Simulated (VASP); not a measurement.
# ScB12 (Fm-3m) in VASP: single point with PBE

Aim: the single point of ScB12 with PBE.

Everything below comes from runs of VASP 6.6.1. Logs are shortened: lines on timing, memory, paths and dates and some standing lists are left out, and cuts for length are marked.

### 1 Starting point

Symmetry: Fm-3m, No. 225, cubic system. The conventional cell has a = 7.402 Å, b = 7.402 Å, c = 7.402 Å, α = 90.00°, β = 90.00°, γ = 90.00°. Sc (site symmetry m-3m) is surrounded by 24 B at 2.75 Å. Around B (site symmetry mm2) lie 5 B at 1.69 to 1.77 Å.

### 2 Single point, PBE

Contents of INCAR:

```
PREC     = Accurate       # precision mode
ENCUT    = 520            # plane-wave cutoff, eV
EDIFF    = 1E-7           # SCF threshold, eV
ISMEAR   = -1             # smearing method
SIGMA    = 0.05           # smearing width, eV
LREAL    = F              # projectors in reciprocal space
LASPH    = T              # aspherical terms in the spheres
NELM     = 60             # most SCF steps
ALGO     = Fast           # electronic algorithm
ISIF     = 2              # what is computed and relaxed
LWAVE    = F              # write WAVECAR
LCHARG   = T              # write CHGCAR
GGA      = PE             # functional
LELF     = T              # ELF
LVHAR    = T            
NBANDS   = 36             # bands
```

Contents of KPOINTS:

```
regular mesh
0
Gamma
  7 7 7
```

Contents of POSCAR:

```
ScB12
1.0
    0.0000000000      3.7010000000      3.7010000000
    3.7010000000      0.0000000000      3.7010000000
    3.7010000000      3.7010000000      0.0000000000
Sc B
1 12
Direct
    0.0000000000      0.0000000000      0.0000000000
    0.8385835191      0.5000000000      0.5000000000
    0.8385835191      0.5000000000      0.1614164809
    0.5000000000      0.8385835191      0.1614164809
    0.5000000000      0.8385835191      0.5000000000
    0.1614164809      0.5000000000      0.5000000000
    0.5000000000      0.1614164809      0.5000000000
    0.5000000000      0.1614164809      0.8385835191
    0.1614164809      0.5000000000      0.8385835191
    0.1614164809      0.8385835191      0.5000000000
    0.5000000000      0.5000000000      0.8385835191
    0.5000000000      0.5000000000      0.1614164809
    0.8385835191      0.1614164809      0.5000000000
```

Potentials or basis: VASP PAW PBE potentials, release 64 (Sc_sv, B).

Run with:

```bash
cat potpaw_PBE.64/Sc_sv/POTCAR potpaw_PBE.64/B/POTCAR > POTCAR
mpirun -np 1 vasp_std > vasp.out
```

OUTCAR:

```text
PREC = Accurate
   ENCUT = 520
   EDIFF = 1E-7
   ISMEAR = -1
   LREAL = F
   LASPH = T
   NELM = 60
   ISIF = 2
   GGA = PE

 ion  position               nearest neighbor table
   1  0.000  0.000  0.000-   3 2.75   4 2.75   8 2.75   9 2.75  10 2.75  13 2.75   2 2.75   5 2.75
                             6 2.75   7 2.75  10 2.75  13 2.75   2 2.75   3 2.75   6 2.75   9 2.75
   2  0.839  0.500  0.500-   6 1.69   5 1.77   3 1.77  11 1.77  13 1.77   1 2.75   1 2.75
   3  0.839  0.500  0.161-   9 1.69   4 1.77   2 1.77  12 1.77  13 1.77   1 2.75   1 2.75
   4  0.500  0.839  0.161-   8 1.69   5 1.77   3 1.77  10 1.77  12 1.77   1 2.75   1 2.75
   5  0.500  0.839  0.500-   7 1.69   4 1.77   2 1.77  10 1.77  11 1.77   1 2.75   1 2.75
   6  0.161  0.500  0.500-   2 1.69   7 1.77   9 1.77  10 1.77  12 1.77   1 2.75   1 2.75
   7  0.500  0.161  0.500-   5 1.69   6 1.77   8 1.77  12 1.77  13 1.77   1 2.75   1 2.75
   8  0.500  0.161  0.839-   4 1.69   7 1.77   9 1.77  11 1.77  13 1.77   1 2.75   1 2.75
   9  0.161  0.500  0.839-   3 1.69   6 1.77   8 1.77  10 1.77  11 1.77   1 2.75   1 2.75
  10  0.161  0.839  0.500-  13 1.69   5 1.77   6 1.77   9 1.77   4 1.77   1 2.75   1 2.75
  11  0.500  0.500  0.839-  12 1.69   5 1.77   8 1.77   9 1.77   2 1.77   1 2.75   1 2.75
  12  0.500  0.500  0.161-  11 1.69   4 1.77   6 1.77   7 1.77   3 1.77   1 2.75   1 2.75
  13  0.839  0.161  0.500-  10 1.69   3 1.77   7 1.77   8 1.77   2 1.77   1 2.75   1 2.75

  LATTYP: Found a face centered cubic cell.
 ALAT       =     7.4020000000

  Lattice vectors:

 A1 = (   0.0000000000,   3.7010000000,   3.7010000000)
 A2 = (   3.7010000000,   0.0000000000,   3.7010000000)
 A3 = (   3.7010000000,   3.7010000000,   0.0000000000)

Analysis of symmetry for initial positions (statically):
=====================================================================
 Subroutine PRICEL returns:
 Original cell was already a primitive cell.

 Routine SETGRP: Setting up the symmetry group for a
 face centered cubic supercell.

 Subroutine GETGRP returns: Found 48 space group operations
 (whereof 48 operations were pure point group operations)
 out of a pool of 48 trial point group operations.

The static configuration has the point symmetry O_h .

Analysis of symmetry for dynamics (positions and initial velocities):
=====================================================================
 Subroutine PRICEL returns:
 Original cell was already a primitive cell.

 Routine SETGRP: Setting up the symmetry group for a
 face centered cubic supercell.

 Subroutine GETGRP returns: Found 48 space group operations
 (whereof 48 operations were pure point group operations)
 out of a pool of 48 trial point group operations.

The dynamic configuration has the point symmetry O_h .

 Subroutine INISYM returns: Found 48 space group operations
 (whereof 48 operations are pure point group operations),
 and found     1 'primitive' translations

----------------------------------------------------------------------------------------

                                     Primitive cell

  volume of cell :     101.3882

  direct lattice vectors                    reciprocal lattice vectors
     0.000000000  3.701000000  3.701000000    -0.135098622  0.135098622  0.135098622
     3.701000000  0.000000000  3.701000000     0.135098622 -0.135098622  0.135098622
     3.701000000  3.701000000  0.000000000     0.135098622  0.135098622 -0.135098622

  length of vectors
     5.234004394  5.234004394  5.234004394     0.233997677  0.233997677  0.233997677

  position of ions in fractional coordinates (direct lattice)
     0.000000000  0.000000000  0.000000000
     0.838583519  0.500000000  0.500000000
     0.838583519  0.500000000  0.161416481
     0.500000000  0.838583519  0.161416481
     0.500000000  0.838583519  0.500000000
     0.161416481  0.500000000  0.500000000
     0.500000000  0.161416481  0.500000000
     0.500000000  0.161416481  0.838583519
     0.161416481  0.500000000  0.838583519
     0.161416481  0.838583519  0.500000000
     0.500000000  0.500000000  0.838583519
     0.500000000  0.500000000  0.161416481
     0.838583519  0.161416481  0.500000000

  ion indices of the primitive-cell ions
   primitive index   ion index
                 1           1
                 2           2
                 3           3
                 4           4
                 5           5
                 6           6
                 7           7
                 8           8
                 9           9
                10          10
                11          11
                12          12
                13          13

----------------------------------------------------------------------------------------

 KPOINTS: regular mesh

Automatic generation of k-mesh.
 Grid dimensions read from file:
 generate k-points for:    7    7    7

 Generating k-lattice:

  Cartesian coordinates                     Fractional coordinates (reciprocal lattice)
    -0.019299803  0.019299803  0.019299803     0.142857143  0.000000000  0.000000000
     0.019299803 -0.019299803  0.019299803     0.000000000  0.142857143  0.000000000
     0.019299803  0.019299803 -0.019299803     0.000000000  0.000000000  0.142857143

  Length of vectors
     0.033428240  0.033428240  0.033428240

  Shift w.r.t. Gamma in fractional coordinates (k-lattice)
     0.000000000  0.000000000  0.000000000

 Subroutine IBZKPT returns following result:
 ===========================================

 Found     20 irreducible k-points:

 Following reciprocal coordinates:
            Coordinates               Weight
  0.000000  0.000000  0.000000      1.000000
  0.142857  0.000000  0.000000      8.000000
  0.285714  0.000000  0.000000      8.000000
  0.428571  0.000000  0.000000      8.000000
  0.142857  0.142857  0.000000      6.000000
  0.285714  0.142857  0.000000     24.000000
[... 12 lines left out ...]
 -0.428571  0.428571  0.142857     24.000000
 -0.285714  0.428571  0.142857     24.000000
   k-points           NKPTS =     20   k-points in BZ     NKDIM =     20   number of bands    NBANDS=     36
   number of dos      NEDOS =    301   number of ions     NIONS =     13
   total plane-waves  NPLWV =  64000
   dimension x,y,z NGX =    40 NGY =   40 NGZ =   40
   dimension x,y,z NGXF=    80 NGYF=   80 NGZF=   80
   ions per type =               1  12
   NGX,Y,Z   is equivalent  to a cutoff of  12.71, 12.71, 12.71 a.u.
   NGXF,Y,Z  is equivalent  to a cutoff of  25.41, 25.41, 25.41 a.u.
 SYSTEM =  unknown system
   PREC   = accura    normal or accurate (medium, high low for compatibility)
   ISTART =      0    job   : 0-new  1-cont  2-samecut
   ICHARG =      2    charge: 1-file 2-atom 10-const
   ISPIN  =      1    spin polarized calculation?
   LNONCOLLINEAR =      F non collinear calculations
   LSORBIT =      F    spin-orbit coupling
   LASPH  =      T    aspherical Exc in radial PAW
   ENCUT  =  520.0 eV  38.22 Ry    6.18 a.u.   9.73  9.73  9.73*2*pi/ulx,y,z
   NELM   =     60;   NELMIN=  2; NELMDL= -5     # of ELM steps
   EDIFF  = 0.1E-06   stopping-criterion for ELM
   LREAL  =      F    real-space projection
   EDIFFG = 0.1E-05   stopping-criterion for IOM
   NSW    =      0    number of steps for IOM
   IBRION =     -1    ionic relax: 0-MD 1-quasi-New 2-CG
   NFREE  =      0    steps in history (QN), initial steepest desc. (CG)
   ISIF   =      2    stress and relaxation
   ISYM   =      2    0-nonsym 1-usesym 2-fastsym
   POTIM  = 0.5000    time-step for ionic-motion
   TEBEG  =    0.0;   TEEND  =   0.0 temperature during run
   PSTRESS=    0.0 pullay stress
   NELECT =      47.0000    total number of electrons
   NUPDOWN=      -1.0000    fix difference up-down
   EMIN   =  10.00;   EMAX   =-10.00  energy-range for DOS
   EFERMI =   0.00;   METHOD = LEGACY
   ISMEAR =    -1;   SIGMA  =   0.05  broadening in eV -4-tet -1-fermi 0-gaus
   EFERMI_NEDOS =   21; number of points for ismear=-14 and -15
   IALGO  =     68    algorithm
   IMIX   =      4    mixing-type and parameters
     AMIX     =   0.40;   BMIX     =  1.00
     AMIX_MAG =   1.60;   BMIX_MAG =  1.00
  volume/ion in A,a.u.               =       7.80        52.63
  Fermi-wavevector in a.u.,A,eV,Ry     =   1.267005  2.394292 21.841459  1.605302
  Thomas-Fermi vector in A             =   2.400176
   LORBIT       =      0    0 simple, 1 ext, 2 COOP (PROOUT), +10 PAW based schemes
   GGA     = PE    functional components
   LHFCALC =     F    Hartree Fock is set to
   AEXX    =    0.0000 exact exchange contribution
   IVDW    =     0    specifies the selected vdW correction
   LEPSILON=     F    determine dielectric tensor
   LRPA    =     F    only Hartree local field effects (RPA)
 non-spin polarized calculation
 RMM-DIIS sequential band-by-band and
  energy-cutoff  :      520.00
  volume of cell :      101.39
 maximum number of plane-waves:      2738
   NGX = 19   NGY = 19   NGZ = 19

 number of electron      47.0000003 magnetization

 Free energy of the ion-electron system (eV)
  ---------------------------------------------------
  ext. energy  EPLUGINS =         0.00000000
  ---------------------------------------------------
  free energy    TOTEN  =       -89.41112357 eV

  energy without entropy =      -89.39041408  energy(sigma->0) =      -89.40076882

 E-fermi :   6.1882     XC(G=0): -11.7649

 val. band max:        6.1801910763   @ k =   0.4286   0.2857   0.0000
 cond. band min:       6.3211295580   @ k =   0.4286   0.2857   0.0000
 fundamental gap:      0.1409384817
 Fermi energy:         6.1882408379

 k-point     1 :       0.0000    0.0000    0.0000
  band No.  band energies     occupation
      1     -43.5253      2.00000
      2     -22.1629      2.00000
      3     -22.1629      2.00000
      4     -22.1629      2.00000
      5      -8.8524      2.00000
      6      -3.6291      2.00000
[... 749 lines left out ...]
     34      12.6366      0.00000
     35      12.8614      0.00000
 [bands above 35 left out]

------------------------ aborting loop because EDIFF is reached ----------------------------------------

  FORCE on cell =-STRESS in cart. coord.  units (eV):
  Direction    XX          YY          ZZ          XY          YZ          ZX
  --------------------------------------------------------------------------------------
  -------------------------------------------------------------------------------------
  Total        0.4981721      0.4981721      0.4981721     -0.0000000     -0.0000000      0.0000000
  in kB        7.8723201      7.8723201      7.8723201     -0.0000000     -0.0000000      0.0000000
  external PRESSURE =       7.8723201 kB  Pullay stress =       0.0000000 kB

 VOLUME and BASIS-vectors are now :
 -----------------------------------------------------------------------------
  energy-cutoff  :      520.00
  volume of cell :      101.39
      direct lattice vectors                 reciprocal lattice vectors
     0.000000000  3.701000000  3.701000000    -0.135098622  0.135098622  0.135098622
     3.701000000  0.000000000  3.701000000     0.135098622 -0.135098622  0.135098622
     3.701000000  3.701000000  0.000000000     0.135098622  0.135098622 -0.135098622

 POSITION                                       TOTAL-FORCE (eV/Angst)
 -----------------------------------------------------------------------------------
      0.00000      0.00000      0.00000        -0.000000     -0.000000     -0.000000
      3.70100      4.95410      4.95410        -0.000000     -0.000650     -0.000650
      2.44790      3.70100      4.95410         0.000650     -0.000000     -0.000650
      3.70100      2.44790      4.95410        -0.000000      0.000650     -0.000650
      4.95410      3.70100      4.95410        -0.000650     -0.000000     -0.000650
      3.70100      2.44790      2.44790        -0.000000      0.000650      0.000650
      2.44790      3.70100      2.44790         0.000650     -0.000000      0.000650
      3.70100      4.95410      2.44790        -0.000000     -0.000650      0.000650
      4.95410      3.70100      2.44790        -0.000650     -0.000000      0.000650
      4.95410      2.44790      3.70100        -0.000650      0.000650     -0.000000
      4.95410      4.95410      3.70100        -0.000650     -0.000650     -0.000000
      2.44790      2.44790      3.70100         0.000650      0.000650     -0.000000
      2.44790      4.95410      3.70100         0.000650     -0.000650     -0.000000
 -----------------------------------------------------------------------------------
    total drift:                               -0.000000     -0.000000     -0.000000

  FREE ENERGIE OF THE ION-ELECTRON SYSTEM (eV)
  ---------------------------------------------------
  free  energy   TOTEN  =       -89.4111235685 eV

  energy  without entropy=      -89.3904140772  energy(sigma->0) =      -89.40076882
```

It took 93 s on 1 thread of Intel Xeon 6975P-C (Granite Rapids), shared host; peak memory 0.26 GiB.

Results:

```yaml
Free_energy: -89.4111 eV
Pressure: 0.8 GPa
Band_gap_on_the_k_mesh: none (metal or under the smearing width)
```
